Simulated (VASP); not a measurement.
# Ti2GeC (P6_3/mmc) in VASP: notebook

The runs below take Ti2GeC through single point, relaxation of cell and atoms, with PBEsol.

All numbers are computed with VASP 6.6.1; they aren't measurements. Logs are shortened: lines on timing, memory, paths and dates and some standing lists are left out, and cuts for length are marked.

## 1. The cell of the first run

The structure is hexagonal, space group P6_3/mmc (No. 194). The conventional cell has a = 3.066 Å, b = 3.066 Å, c = 12.802 Å, α = 90.00°, β = 90.00°, γ = 120.00°. Ti (site symmetry 3m) has 3 C at 2.11 Å and 3 Ge at 2.71 Å within 2.8 Å. Ge (site symmetry -6m2) has 6 Ti at 2.71 Å and 6 Ge at 3.07 Å within 3.6 Å. C (site symmetry -3m) has 6 Ti at 2.11 Å within 2.8 Å.

## 2. Single point, PBEsol

File INCAR:

```
PREC = Accurate
ENCUT = 520
EDIFF = 1E-7
ISMEAR = 0
SIGMA = 0.1
LREAL = False
LASPH = True
NELM = 60
ALGO = Normal
ISIF = 2
LWAVE = False
LCHARG = False
GGA = PS
NBANDS = 52
```

File KPOINTS:

```
regular mesh
0
Gamma
  6 6 2
```

File POSCAR:

```
Ti2GeC
1.0
    3.0663469031      0.0000000000      0.0000000000
   -1.5331734516      2.6555343149      0.0000000000
    0.0000000000      0.0000000000     12.8023982800
Ti Ge C
4 2 2
Direct
    0.6666666667      0.3333333333      0.5892786807
    0.3333333333      0.6666666667      0.4107213193
    0.3333333333      0.6666666667      0.0892786807
    0.6666666667      0.3333333333      0.9107213193
    0.6666666667      0.3333333333      0.2500000000
    0.3333333333      0.6666666667      0.7500000000
    0.0000000000      0.0000000000      0.5000000000
    0.0000000000      0.0000000000      0.0000000000
```

Potentials or basis: VASP PAW PBE potentials, release 64 (Ti_sv, Ge_d, C).

Started as:

```bash
cat potpaw_PBE.64/Ti_sv/POTCAR potpaw_PBE.64/Ge_d/POTCAR potpaw_PBE.64/C/POTCAR > POTCAR
mpirun -np 1 vasp_std > vasp.out
```

OUTCAR:

```text
PREC = Accurate
   ENCUT = 520
   EDIFF = 1E-7
   ISMEAR = 0
   LREAL = False
   LASPH = True
   NELM = 60
   ISIF = 2
   GGA = PS

 ion  position               nearest neighbor table
   1  0.667  0.333  0.589-   7 2.11   7 2.11   7 2.11   6 2.71   6 2.71   6 2.71   2 2.89   2 2.89
                             2 2.89
   2  0.333  0.667  0.411-   7 2.11   7 2.11   7 2.11   5 2.71   5 2.71   5 2.71   1 2.89   1 2.89
                             1 2.89
   3  0.333  0.667  0.089-   8 2.11   8 2.11   8 2.11   5 2.71   5 2.71   5 2.71   4 2.89   4 2.89
                             4 2.89
   4  0.667  0.333  0.911-   8 2.11   8 2.11   8 2.11   6 2.71   6 2.71   6 2.71   3 2.89   3 2.89
                             3 2.89
   5  0.667  0.333  0.250-   2 2.71   3 2.71   2 2.71   3 2.71   2 2.71   3 2.71
   6  0.333  0.667  0.750-   1 2.71   4 2.71   1 2.71   4 2.71   1 2.71   4 2.71
   7  0.000  0.000  0.500-   1 2.11   2 2.11   1 2.11   2 2.11   1 2.11   2 2.11
   8  0.000  0.000  0.000-   3 2.11   4 2.11   4 2.11   3 2.11   4 2.11   3 2.11

  LATTYP: Found a hexagonal cell.
 ALAT       =     3.0663469031
 C/A-ratio  =     4.1751304352

  Lattice vectors:

 A1 = (   3.0663469031,   0.0000000000,   0.0000000000)
 A2 = (  -1.5331734516,   2.6555343149,   0.0000000000)
 A3 = (   0.0000000000,   0.0000000000,  12.8023982800)

Analysis of symmetry for initial positions (statically):
=====================================================================
 Subroutine PRICEL returns:
 Original cell was already a primitive cell.

 Routine SETGRP: Setting up the symmetry group for a
 hexagonal supercell.

 Subroutine GETGRP returns: Found 24 space group operations
 (whereof 12 operations were pure point group operations)
 out of a pool of 24 trial point group operations.

The static configuration has the point symmetry D_3d.
 The point group associated with its full space group is D_6h.

Analysis of symmetry for dynamics (positions and initial velocities):
=====================================================================
 Subroutine PRICEL returns:
 Original cell was already a primitive cell.

 Routine SETGRP: Setting up the symmetry group for a
 hexagonal supercell.

 Subroutine GETGRP returns: Found 24 space group operations
 (whereof 12 operations were pure point group operations)
 out of a pool of 24 trial point group operations.

The dynamic configuration has the point symmetry D_3d.
 The point group associated with its full space group is D_6h.

 Subroutine INISYM returns: Found 24 space group operations
 (whereof 12 operations are pure point group operations),
 and found     1 'primitive' translations

----------------------------------------------------------------------------------------

                                     Primitive cell

  volume of cell :     104.2472

  direct lattice vectors                    reciprocal lattice vectors
     3.066346903  0.000000000  0.000000000     0.326120961  0.188286025  0.000000000
    -1.533173452  2.655534315  0.000000000     0.000000000  0.376572050  0.000000000
     0.000000000  0.000000000 12.802398280     0.000000000  0.000000000  0.078110365

  length of vectors
     3.066346903  3.066346903 12.802398280     0.376572050  0.376572050  0.078110365

  position of ions in fractional coordinates (direct lattice)
     0.666666667  0.333333333  0.589278681
     0.333333333  0.666666667  0.410721319
     0.333333333  0.666666667  0.089278681
     0.666666667  0.333333333  0.910721319
     0.666666667  0.333333333  0.250000000
     0.333333333  0.666666667  0.750000000
     0.000000000  0.000000000  0.500000000
     0.000000000  0.000000000  0.000000000

  ion indices of the primitive-cell ions
   primitive index   ion index
                 1           1
                 2           2
                 3           3
                 4           4
                 5           5
                 6           6
                 7           7
                 8           8

----------------------------------------------------------------------------------------

 KPOINTS: regular mesh

Automatic generation of k-mesh.
 Grid dimensions read from file:
 generate k-points for:    6    6    2

 Generating k-lattice:

  Cartesian coordinates                     Fractional coordinates (reciprocal lattice)
     0.054353494  0.031381004  0.000000000     0.166666667  0.000000000  0.000000000
     0.000000000  0.062762008  0.000000000     0.000000000  0.166666667  0.000000000
     0.000000000  0.000000000  0.039055182     0.000000000  0.000000000  0.500000000

  Length of vectors
     0.062762008  0.062762008  0.039055182

  Shift w.r.t. Gamma in fractional coordinates (k-lattice)
     0.000000000  0.000000000  0.000000000

 Subroutine IBZKPT returns following result:
 ===========================================

 Found     14 irreducible k-points:

 Following reciprocal coordinates:
            Coordinates               Weight
  0.000000  0.000000  0.000000      1.000000
  0.166667  0.000000  0.000000      6.000000
  0.333333 -0.000000  0.000000      6.000000
  0.500000  0.000000  0.000000      3.000000
  0.166667  0.166667  0.000000      6.000000
  0.333333  0.166667  0.000000     12.000000
  0.333333  0.333333  0.000000      2.000000
  0.000000  0.000000  0.500000      1.000000
  0.166667  0.000000  0.500000      6.000000
  0.333333 -0.000000  0.500000      6.000000
  0.500000  0.000000  0.500000      3.000000
  0.166667  0.166667  0.500000      6.000000
  0.333333  0.166667  0.500000     12.000000
  0.333333  0.333333  0.500000      2.000000
   k-points           NKPTS =     14   k-points in BZ     NKDIM =     14   number of bands    NBANDS=     52
   number of dos      NEDOS =    301   number of ions     NIONS =      8
   total plane-waves  NPLWV =  55296
   dimension x,y,z NGX =    24 NGY =   24 NGZ =   96
   dimension x,y,z NGXF=    48 NGYF=   48 NGZF=  192
   ions per type =               4   2   2
   NGX,Y,Z   is equivalent  to a cutoff of  13.01, 13.01, 12.47 a.u.
   NGXF,Y,Z  is equivalent  to a cutoff of  26.02, 26.02, 24.93 a.u.
 SYSTEM =  unknown system
   PREC   = accura    normal or accurate (medium, high low for compatibility)
   ISTART =      0    job   : 0-new  1-cont  2-samecut
   ICHARG =      2    charge: 1-file 2-atom 10-const
   ISPIN  =      1    spin polarized calculation?
   LNONCOLLINEAR =      F non collinear calculations
   LSORBIT =      F    spin-orbit coupling
   LASPH  =      T    aspherical Exc in radial PAW
   ENCUT  =  520.0 eV  38.22 Ry    6.18 a.u.   5.70  5.70 23.80*2*pi/ulx,y,z
   NELM   =     60;   NELMIN=  2; NELMDL= -5     # of ELM steps
   EDIFF  = 0.1E-06   stopping-criterion for ELM
   LREAL  =      F    real-space projection
   EDIFFG = 0.1E-05   stopping-criterion for IOM
   NSW    =      0    number of steps for IOM
   IBRION =     -1    ionic relax: 0-MD 1-quasi-New 2-CG
   NFREE  =      0    steps in history (QN), initial steepest desc. (CG)
   ISIF   =      2    stress and relaxation
   ISYM   =      2    0-nonsym 1-usesym 2-fastsym
   POTIM  = 0.5000    time-step for ionic-motion
   TEBEG  =    0.0;   TEEND  =   0.0 temperature during run
   PSTRESS=    0.0 pullay stress
   NELECT =      84.0000    total number of electrons
   NUPDOWN=      -1.0000    fix difference up-down
   EMIN   =  10.00;   EMAX   =-10.00  energy-range for DOS
   EFERMI =   0.00;   METHOD = LEGACY
   ISMEAR =     0;   SIGMA  =   0.10  broadening in eV -4-tet -1-fermi 0-gaus
   EFERMI_NEDOS =   21; number of points for ismear=-14 and -15
   IALGO  =     38    algorithm
   IMIX   =      4    mixing-type and parameters
     AMIX     =   0.40;   BMIX     =  1.00
     AMIX_MAG =   1.60;   BMIX_MAG =  1.00
  volume/ion in A,a.u.               =      13.03        87.94
  Fermi-wavevector in a.u.,A,eV,Ry     =   1.523397  2.878803 31.575561  2.320738
  Thomas-Fermi vector in A             =   2.631846
   LORBIT       =      0    0 simple, 1 ext, 2 COOP (PROOUT), +10 PAW based schemes
   GGA     = PS    functional components
   LHFCALC =     F    Hartree Fock is set to
   AEXX    =    0.0000 exact exchange contribution
   IVDW    =     0    specifies the selected vdW correction
   LEPSILON=     F    determine dielectric tensor
   LRPA    =     F    only Hartree local field effects (RPA)
 non-spin polarized calculation
 Gauss-broadening in eV      SIGMA  =   0.10
  energy-cutoff  :      520.00
  volume of cell :      104.25
 maximum number of plane-waves:      2824
 NGX is ok and might be reduce to    24
   NGX = 11   NGY = 11   NGZ = 47

 number of electron      83.9999968 magnetization

 Free energy of the ion-electron system (eV)
  ---------------------------------------------------
  ext. energy  EPLUGINS =         0.00000000
  ---------------------------------------------------
  free energy    TOTEN  =       -69.63028789 eV

  energy without entropy =      -69.60343075  energy(sigma->0) =      -69.61685932

 E-fermi :   9.0771     XC(G=0): -12.4106

 val. band max:        9.0532881752   @ k =   0.1667   0.1667   0.5000
 cond. band min:       9.1448784822   @ k =   0.0000   0.0000   0.0000
 fundamental gap:      0.0915903070
 Fermi energy:         9.0771164126

 k-point     1 :       0.0000    0.0000    0.0000
  band No.  band energies     occupation
      1     -47.4481      2.00000
      2     -47.4478      2.00000
      3     -47.3742      2.00000
      4     -47.3739      2.00000
      5     -24.0942      2.00000
      6     -24.0838      2.00000
[... 44 lines left out ...]
     51      11.4716      0.00000
     52      11.4716      0.00000

 k-point     2 :       0.1667    0.0000    0.0000
  band No.  band energies     occupation
      1     -47.4317      2.00000
      2     -47.4314      2.00000
      3     -47.3665      2.00000
      4     -47.3662      2.00000
      5     -24.0663      2.00000
      6     -24.0579      2.00000
[... 44 lines left out ...]
     51      11.6329      0.00000
     52      11.7136      0.00000
[... 603 lines left out ...]
     51      12.1918      0.00000
     52      12.1931      0.00000

 k-point    14 :       0.3333    0.3333    0.5000
  band No.  band energies     occupation
      1     -47.3566      2.00000
      2     -47.3566      2.00000
      3     -47.3564      2.00000
      4     -47.3564      2.00000
      5     -23.9522      2.00000
      6     -23.9522      2.00000
[... 44 lines left out ...]
     51      11.8144      0.00000
     52      11.8144      0.00000

------------------------ aborting loop because EDIFF is reached ----------------------------------------

  FORCE on cell =-STRESS in cart. coord.  units (eV):
  Direction    XX          YY          ZZ          XY          YZ          ZX
  --------------------------------------------------------------------------------------
  -------------------------------------------------------------------------------------
  Total       -0.0203903     -0.0203903      0.1525432      0.0000000      0.0000000      0.0000000
  in kB       -0.3133781     -0.3133781      2.3444386      0.0000000      0.0000000      0.0000000
  external PRESSURE =       0.5725608 kB  Pullay stress =       0.0000000 kB

 VOLUME and BASIS-vectors are now :
 -----------------------------------------------------------------------------
  energy-cutoff  :      520.00
  volume of cell :      104.25
      direct lattice vectors                 reciprocal lattice vectors
     3.066346903  0.000000000  0.000000000     0.326120961  0.188286025  0.000000000
    -1.533173452  2.655534315  0.000000000     0.000000000  0.376572050  0.000000000
     0.000000000  0.000000000 12.802398280     0.000000000  0.000000000  0.078110365

 POSITION                                       TOTAL-FORCE (eV/Angst)
 -----------------------------------------------------------------------------------
      1.53317      0.88518      7.54418        -0.000000      0.000000      0.003501
     -0.00000      1.77036      5.25822         0.000000     -0.000000     -0.003501
     -0.00000      1.77036      1.14298         0.000000      0.000000      0.003501
      1.53317      0.88518     11.65942        -0.000000      0.000000     -0.003501
      1.53317      0.88518      3.20060        -0.000000      0.000000      0.000000
     -0.00000      1.77036      9.60180        -0.000000     -0.000000      0.000000
      0.00000      0.00000      6.40120         0.000000     -0.000000      0.000000
      0.00000      0.00000      0.00000        -0.000000     -0.000000      0.000000
 -----------------------------------------------------------------------------------
    total drift:                               -0.000001      0.000000     -0.000000

  FREE ENERGIE OF THE ION-ELECTRON SYSTEM (eV)
  ---------------------------------------------------
  free  energy   TOTEN  =       -69.6302878931 eV

  energy  without entropy=      -69.6034307470  energy(sigma->0) =      -69.61685932
```

Run time: 47 s. Hardware: 1 thread of Intel Xeon 6975P-C (Granite Rapids), shared host; peak memory 0.24 GiB.

Results:

* Free energy: -69.6303 eV
* Pressure: 0.1 GPa
* Largest force: 0.004 eV/Å
* Band gap on the k mesh: zero (band 42 reaches 9.64 eV, above the bottom of band 43 at 8.40 eV)

Forces in eV/Å, atoms in the order of the input:
```
Ti   0.000  0.000  0.004
Ti   0.000  0.000 -0.004
Ti   0.000  0.000  0.004
Ti   0.000  0.000 -0.004
Ge   0.000  0.000  0.000
Ge   0.000  0.000  0.000
C    0.000  0.000  0.000
C    0.000  0.000  0.000
```

Caveat: the k points lie up to 0.39 Å⁻¹ apart; the PAW data sets were made with another functional, which shifts forces and pressure a little.

(Continued in part 2 of 2.)
